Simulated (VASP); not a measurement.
# SrMg (R-3m) in VASP: settings compared

The runs below take SrMg through single point, with PBEsol, BLYP.

Program: VASP 6.6.1. These are calculated values, not measurements. Logs are shortened: lines on timing, memory, paths and dates and some standing lists are left out, and cuts for length are marked.

## Step 1: The cell of the first run

Symmetry: R-3m, No. 166, trigonal system. Conventional cell: a = 4.084 Å, b = 4.084 Å, c = 16.567 Å, α = 90.00°, β = 90.00°, γ = 120.00°. Within 4.8 Å of Sr (site symmetry -3m) lie 6 Mg at 3.63 Å and 6 Sr at 4.08 Å. Mg (site symmetry -3m) has 6 Sr at 3.63 Å and 6 Mg at 4.08 Å within 4.8 Å.

## Step 2: Single point, PBEsol

The input, INCAR:

```
SYSTEM = SrMg
PREC = Accurate
ENCUT = 600
EDIFF = 1E-6
ISMEAR = -1
SIGMA = 0.1
LREAL = .FALSE.
LASPH = .TRUE.
NELM = 120
ALGO = Normal
ISIF = 2
LWAVE = .FALSE.
LCHARG = .FALSE.
GGA = PS
NBANDS = 13
GGA_COMPAT = .FALSE.
```

The input, KPOINTS:

```
Automatic mesh
0
G
  8 8 8
  0 0 0
```

The input, POSCAR:

```
SrMg
1.0
    2.0418069200      1.1788377700      5.5224155500
   -2.0418069200      1.1788377700      5.5224155500
    0.0000000000     -2.3576755500      5.5224155500
Sr Mg
1 1
Direct
    0.5000000010      0.5000000010      0.4999999989
    0.0000000000      0.0000000000      0.0000000000
```

Potentials or basis: VASP PAW PBE potentials, release 64 (Sr_sv, Mg).

Run with:

```
$ cat potpaw_PBE.64/Sr_sv/POTCAR potpaw_PBE.64/Mg/POTCAR > POTCAR
$ mpirun -np 1 vasp_std > vasp.out
```

OUTCAR:

```text
SYSTEM = SrMg
   PREC = Accurate
   ENCUT = 600
   EDIFF = 1E-6
   ISMEAR = -1
   LREAL = .FALSE.
   LASPH = .TRUE.
   NELM = 120
   ISIF = 2
   GGA = PS

 ion  position               nearest neighbor table
   1  0.500  0.500  0.500-   2 3.63   2 3.63   2 3.63   2 3.63   2 3.63   2 3.63
   2  0.000  0.000  0.000-   1 3.63   1 3.63   1 3.63   1 3.63   1 3.63   1 3.63

  LATTYP: Found a trigonal (rhomboedric) cell.
 ALAT       =     6.0046404966
 COS(alpha) =     0.7687480968

  Lattice vectors:

 A1 = (   2.0418069200,   1.1788377700,   5.5224155500)
 A2 = (  -2.0418069200,   1.1788377700,   5.5224155500)
 A3 = (   0.0000000000,  -2.3576755500,   5.5224155500)

Analysis of symmetry for initial positions (statically):
=====================================================================
 Subroutine PRICEL returns:
 Original cell was already a primitive cell.

 Routine SETGRP: Setting up the symmetry group for a
 trigonal (rhombohedral) supercell.

 Subroutine GETGRP returns: Found 12 space group operations
 (whereof 12 operations were pure point group operations)
 out of a pool of 12 trial point group operations.

The static configuration has the point symmetry D_3d.

Analysis of symmetry for dynamics (positions and initial velocities):
=====================================================================
 Subroutine PRICEL returns:
 Original cell was already a primitive cell.

 Routine SETGRP: Setting up the symmetry group for a
 trigonal (rhombohedral) supercell.

 Subroutine GETGRP returns: Found 12 space group operations
 (whereof 12 operations were pure point group operations)
 out of a pool of 12 trial point group operations.

The dynamic configuration has the point symmetry D_3d.

 Subroutine INISYM returns: Found 12 space group operations
 (whereof 12 operations are pure point group operations),
 and found     1 'primitive' translations

----------------------------------------------------------------------------------------

                                     Primitive cell

  volume of cell :      79.7534

  direct lattice vectors                    reciprocal lattice vectors
     2.041806920  1.178837770  5.522415550     0.244881137  0.141382191  0.060360060
    -2.041806920  1.178837770  5.522415550    -0.244881137  0.141382191  0.060360060
     0.000000000 -2.357675550  5.522415550     0.000000000 -0.282764381  0.060360060

  length of vectors
     6.004640497  6.004640497  6.004640498     0.289134972  0.289134972  0.289134972

  position of ions in fractional coordinates (direct lattice)
     0.500000001  0.500000001  0.499999999
     0.000000000  0.000000000  0.000000000

  ion indices of the primitive-cell ions
   primitive index   ion index
                 1           1
                 2           2

----------------------------------------------------------------------------------------

 KPOINTS: Automatic mesh

Automatic generation of k-mesh.
 Grid dimensions read from file:
 generate k-points for:    8    8    8

 Generating k-lattice:

  Cartesian coordinates                     Fractional coordinates (reciprocal lattice)
     0.030610142  0.017672774  0.007545007     0.125000000  0.000000000  0.000000000
    -0.030610142  0.017672774  0.007545007     0.000000000  0.125000000  0.000000000
     0.000000000 -0.035345548  0.007545007     0.000000000  0.000000000  0.125000000

  Length of vectors
     0.036141871  0.036141871  0.036141871

  Shift w.r.t. Gamma in fractional coordinates (k-lattice)
     0.000000000  0.000000000  0.000000000

 Subroutine IBZKPT returns following result:
 ===========================================

 Found     65 irreducible k-points:

 Following reciprocal coordinates:
            Coordinates               Weight
  0.000000  0.000000  0.000000      1.000000
  0.125000 -0.000000 -0.000000      6.000000
  0.250000 -0.000000 -0.000000      6.000000
  0.375000 -0.000000  0.000000      6.000000
  0.500000 -0.000000 -0.000000      3.000000
  0.125000  0.125000 -0.000000      6.000000
[... 16 lines left out ...]
  0.250000  0.125000  0.125000      6.000000
  0.375000  0.125000  0.125000      6.000000
 [... further k-points ...]
   k-points           NKPTS =     65   k-points in BZ     NKDIM =     65   number of bands    NBANDS=     13
   number of dos      NEDOS =    301   number of ions     NIONS =      2
   total plane-waves  NPLWV = 110592
   dimension x,y,z NGX =    48 NGY =   48 NGZ =   48
   dimension x,y,z NGXF=    96 NGYF=   96 NGZF=   96
   ions per type =               1   1
   NGX,Y,Z   is equivalent  to a cutoff of  13.29, 13.29, 13.29 a.u.
   NGXF,Y,Z  is equivalent  to a cutoff of  26.58, 26.58, 26.58 a.u.
 SYSTEM =  SrMg
   PREC   = accura    normal or accurate (medium, high low for compatibility)
   ISTART =      0    job   : 0-new  1-cont  2-samecut
   ICHARG =      2    charge: 1-file 2-atom 10-const
   ISPIN  =      1    spin polarized calculation?
   LNONCOLLINEAR =      F non collinear calculations
   LSORBIT =      F    spin-orbit coupling
   LASPH  =      T    aspherical Exc in radial PAW
   ENCUT  =  600.0 eV  44.10 Ry    6.64 a.u.  11.99 11.99 11.99*2*pi/ulx,y,z
   NELM   =    120;   NELMIN=  2; NELMDL= -5     # of ELM steps
   EDIFF  = 0.1E-05   stopping-criterion for ELM
   LREAL  =      F    real-space projection
   EDIFFG = 0.1E-04   stopping-criterion for IOM
   NSW    =      0    number of steps for IOM
   IBRION =     -1    ionic relax: 0-MD 1-quasi-New 2-CG
   NFREE  =      0    steps in history (QN), initial steepest desc. (CG)
   ISIF   =      2    stress and relaxation
   ISYM   =      2    0-nonsym 1-usesym 2-fastsym
   POTIM  = 0.5000    time-step for ionic-motion
   TEBEG  =    0.0;   TEEND  =   0.0 temperature during run
   PSTRESS=    0.0 pullay stress
   NELECT =      12.0000    total number of electrons
   NUPDOWN=      -1.0000    fix difference up-down
   EMIN   =  10.00;   EMAX   =-10.00  energy-range for DOS
   EFERMI =   0.00;   METHOD = LEGACY
   ISMEAR =    -1;   SIGMA  =   0.10  broadening in eV -4-tet -1-fermi 0-gaus
   EFERMI_NEDOS =   21; number of points for ismear=-14 and -15
   IALGO  =     38    algorithm
   IMIX   =      4    mixing-type and parameters
     AMIX     =   0.40;   BMIX     =  1.00
     AMIX_MAG =   1.60;   BMIX_MAG =  1.00
  volume/ion in A,a.u.               =      39.88       269.10
  Fermi-wavevector in a.u.,A,eV,Ry     =   0.870734  1.645449 10.315637  0.758178
  Thomas-Fermi vector in A             =   1.989742
   LORBIT       =      0    0 simple, 1 ext, 2 COOP (PROOUT), +10 PAW based schemes
   GGA     = PS    functional components
   LHFCALC =     F    Hartree Fock is set to
   AEXX    =    0.0000 exact exchange contribution
   IVDW    =     0    specifies the selected vdW correction
   LEPSILON=     F    determine dielectric tensor
   LRPA    =     F    only Hartree local field effects (RPA)
 non-spin polarized calculation
  energy-cutoff  :      600.00
  volume of cell :       79.75
 maximum number of plane-waves:      2680
   NGX = 23   NGY = 23   NGZ = 23

 number of electron      12.0000000 magnetization

 Free energy of the ion-electron system (eV)
  ---------------------------------------------------
  ext. energy  EPLUGINS =         0.00000000
  ---------------------------------------------------
  free energy    TOTEN  =        -3.33291647 eV

  energy without entropy =       -3.26173275  energy(sigma->0) =       -3.29732461

 E-fermi :   1.4616     XC(G=0):  -7.7329

 val. band max:        1.4525699595   @ k =   0.5000   0.1250   0.1250
 cond. band min:       1.4758219905   @ k =  -0.3750   0.2500   0.2500
 fundamental gap:      0.0232520310
 Fermi energy:         1.4616161669

 k-point     1 :       0.0000    0.0000    0.0000
  band No.  band energies     occupation
      1     -34.5676      2.00000
      2     -16.6080      2.00000
      3     -16.4760      2.00000
      4     -16.4760      2.00000
      5      -3.1201      2.00000
      6       1.2185      1.83834
      7       2.0871      0.00384
      8       4.2446      0.00000
      9       4.2446      0.00000
     10       5.5000      0.00000
     11       5.5000      0.00000
     12       7.7531      0.00000
     13       7.9756      0.00000

 k-point     2 :       0.1250   -0.0000   -0.0000
  band No.  band energies     occupation
      1     -34.5650      2.00000
      2     -16.6028      2.00000
      3     -16.5129      2.00000
      4     -16.4844      2.00000
      5      -2.8959      2.00000
      6       1.3446      1.52630
      7       2.1414      0.00223
      8       3.8005      0.00000
      9       4.4886      0.00000
     10       5.1714      0.00000
     11       5.2265      0.00000
     12       7.0524      0.00000
     13       7.9349      0.00000

 k-point     3 :       0.2500   -0.0000   -0.0000
  band No.  band energies     occupation
      1     -34.5587      2.00000
      2     -16.6006      2.00000
      3     -16.5899      2.00000
      4     -16.5048      2.00000
      5      -2.2507      2.00000
      6       1.4495      1.06038
      7       2.5404      0.00004
      8       2.8016      0.00000
      9       4.3616      0.00000
     10       4.6074      0.00000
     11       5.1956      0.00000
     12       6.8274      0.00000
     13       7.6596      0.00000

 k-point     4 :       0.3750   -0.0000    0.0000
  band No.  band energies     occupation
      1     -34.5525      2.00000
      2     -16.6859      2.00000
      3     -16.5772      2.00000
      4     -16.5250      2.00000
      5      -1.2514      2.00000
      6       1.3803      1.38537
      7       1.4468      1.07407
      8       3.0855      0.00000
      9       4.0335      0.00000
     10       4.1947      0.00000
     11       6.2661      0.00000
     12       6.7687      0.00000
     13       7.1947      0.00000

 k-point     5 :       0.5000   -0.0000   -0.0000
  band No.  band energies     occupation
      1     -34.5499      2.00000
      2     -16.7207      2.00000
      3     -16.5719      2.00000
      4     -16.5333      2.00000
      5       0.0081      2.00000
      6       0.0286      2.00000
      7       1.3305      1.57551
      8       3.1831      0.00000
      9       4.0486      0.00000
     10       4.2345      0.00000
     11       6.5863      0.00000
     12       7.1805      0.00000
     13       7.6176      0.00000
[... 257 lines left out ...]
 k-point    22 :       0.1250    0.1250    0.1250
  band No.  band energies     occupation
      1     -34.5675      2.00000
      2     -16.6092      2.00000
      3     -16.4760      2.00000
      4     -16.4760      2.00000
      5      -3.0287      2.00000
      6       0.6930      1.99908
      7       2.5506      0.00004
      8       4.2270      0.00000
      9       4.2270      0.00000
     10       5.5195      0.00000
     11       5.5195      0.00000
     12       7.7298      0.00000
     13       8.1354      0.00000

 k-point    23 :       0.2500    0.1250    0.1250
  band No.  band energies     occupation
      1     -34.5650      2.00000
      2     -16.6045      2.00000
      3     -16.5129      2.00000
      4     -16.4845      2.00000
      5      -2.7487      2.00000
      6       0.6075      1.99961
      7       2.7807      0.00000
      8       3.7484      0.00000
      9       4.4634      0.00000
     10       5.1304      0.00000
     11       5.3806      0.00000
     12       7.0553      0.00000
     13       7.8649      0.00000

 k-point    24 :       0.3750    0.1250    0.1250
  band No.  band energies     occupation
      1     -34.5587      2.00000
      2     -16.6007      2.00000
      3     -16.5915      2.00000
      4     -16.5048      2.00000
      5      -2.0651      2.00000
      6       0.7701      1.99802
      7       2.6229      0.00002
      8       3.2127      0.00000
      9       4.5360      0.00000
     10       4.5503      0.00000
     11       5.2396      0.00000
     12       6.5091      0.00000
     13       7.3808      0.00000

 [... further k-points ...]

------------------------ aborting loop because EDIFF is reached ----------------------------------------

  FORCE on cell =-STRESS in cart. coord.  units (eV):
  Direction    XX          YY          ZZ          XY          YZ          ZX
  --------------------------------------------------------------------------------------
  -------------------------------------------------------------------------------------
  Total       -0.4736341     -0.4736341      0.0327987      0.0000000     -0.0000000      0.0000000
  in kB       -9.5149054     -9.5149054      0.6588981      0.0000000     -0.0000000      0.0000000
  external PRESSURE =      -6.1236375 kB  Pullay stress =       0.0000000 kB

 VOLUME and BASIS-vectors are now :
 -----------------------------------------------------------------------------
  energy-cutoff  :      600.00
  volume of cell :       79.75
      direct lattice vectors                 reciprocal lattice vectors
     2.041806920  1.178837770  5.522415550     0.244881137  0.141382191  0.060360060
    -2.041806920  1.178837770  5.522415550    -0.244881137  0.141382191  0.060360060
     0.000000000 -2.357675550  5.522415550     0.000000000 -0.282764381  0.060360060

 POSITION                                       TOTAL-FORCE (eV/Angst)
 -----------------------------------------------------------------------------------
      0.00000     -0.00000      8.28362        -0.000000      0.000000     -0.000000
      0.00000      0.00000      0.00000         0.000000     -0.000000      0.000000
 -----------------------------------------------------------------------------------
    total drift:                               -0.000000     -0.000004     -0.000004

  FREE ENERGIE OF THE ION-ELECTRON SYSTEM (eV)
  ---------------------------------------------------
  free  energy   TOTEN  =        -3.3329164714 eV

  energy  without entropy=       -3.2617327465  energy(sigma->0) =       -3.29732461
```

It took 2 min on 1 thread of Intel Xeon (Emerald Rapids), shared host; peak memory 0.37 GiB.

What came out:

```yaml
Free_energy: -3.3329 eV
Pressure: -0.6 GPa
Band_gap_on_the_k_mesh: zero (bands 6 and 7 overlap by 0.56 eV)
```

Levels at points of the mesh, in eV from the Fermi level:
| k point | band 3 | band 4 | band 5 | band 6 | band 7 | band 8 | band 9 | band 10 |
| --- | --- | --- | --- | --- | --- | --- | --- | --- |
| (0.00, 0.00, 0.00) | -17.94 | -17.94 | -4.58 | -0.24 | 0.63 | 2.78 | 2.78 | 4.04 |
| (0.50, 0.00, 0.00) | -18.03 | -17.99 | -1.45 | -1.43 | -0.13 | 1.72 | 2.59 | 2.77 |
| (0.50, 0.50, 0.00) | -18.04 | -18.00 | -1.96 | -0.50 | 0.10 | 0.99 | 2.16 | 3.57 |
| (0.50, 0.50, 0.50) | -17.94 | -17.94 | -3.48 | -2.78 | 2.23 | 2.66 | 2.66 | 4.26 |

Caveat: the PAW data sets were made with another functional, which shifts forces and pressure a little.

## Step 3: Single point, BLYP

The input, INCAR:

```
AGGAC = 1.0
AGGAX = 1.0
ALDAC = 0.0
ALDAX = 1.0
ALGO = Normal
EDIFF = 1E-6
ENCUT = 600
GGA = B5
GGA_COMPAT = F
ISIF = 2
ISMEAR = -1
LASPH = T
LCHARG = F
LREAL = F
LWAVE = F
NBANDS = 13
NELM = 120
PREC = Accurate
SIGMA = 0.1
```

The input, KPOINTS:

```
k-points
0
Gamma
  8 8 8
```

POSCAR is that of step 2.

Potentials or basis: VASP PAW PBE potentials, release 64 (Sr_sv, Mg).

Run with:

```
$ cat potpaw_PBE.64/Sr_sv/POTCAR potpaw_PBE.64/Mg/POTCAR > POTCAR
$ mpirun -np 1 vasp_std > vasp.out
```

It took 2.8 min on 1 thread of Intel Xeon 8481C, shared host; peak memory 0.36 GiB.

Results (log left out):

```
Free energy            : -1.6018 eV
Pressure               : 0.9 GPa
Band gap on the k mesh : zero (bands 6 and 7 overlap by 0.66 eV)
```

Stress tensor (GPa, compression positive):
```
0.73 0.00 0.00
0.00 0.73 0.00
0.00 0.00 1.18
```

Levels at points of the mesh, in eV from the Fermi level:
| k point | band 3 | band 4 | band 5 | band 6 | band 7 | band 8 | band 9 | band 10 |
| --- | --- | --- | --- | --- | --- | --- | --- | --- |
| (0.00, 0.00, 0.00) | -18.21 | -18.21 | -4.58 | -0.23 | 0.65 | 2.64 | 2.64 | 3.86 |
| (0.50, 0.00, 0.00) | -18.30 | -18.27 | -1.57 | -1.35 | -0.21 | 1.69 | 2.46 | 2.90 |
| (0.50, 0.50, 0.00) | -18.30 | -18.27 | -2.10 | -0.39 | 0.15 | 1.01 | 2.13 | 3.40 |
| (0.50, 0.50, 0.50) | -18.21 | -18.21 | -3.51 | -2.71 | 2.16 | 2.51 | 2.51 | 4.05 |

Caveat: the PAW data sets were made with another functional, which shifts forces and pressure a little.

The gap in the log of VASP goes by the Fermi energy; the results here count the filled bands.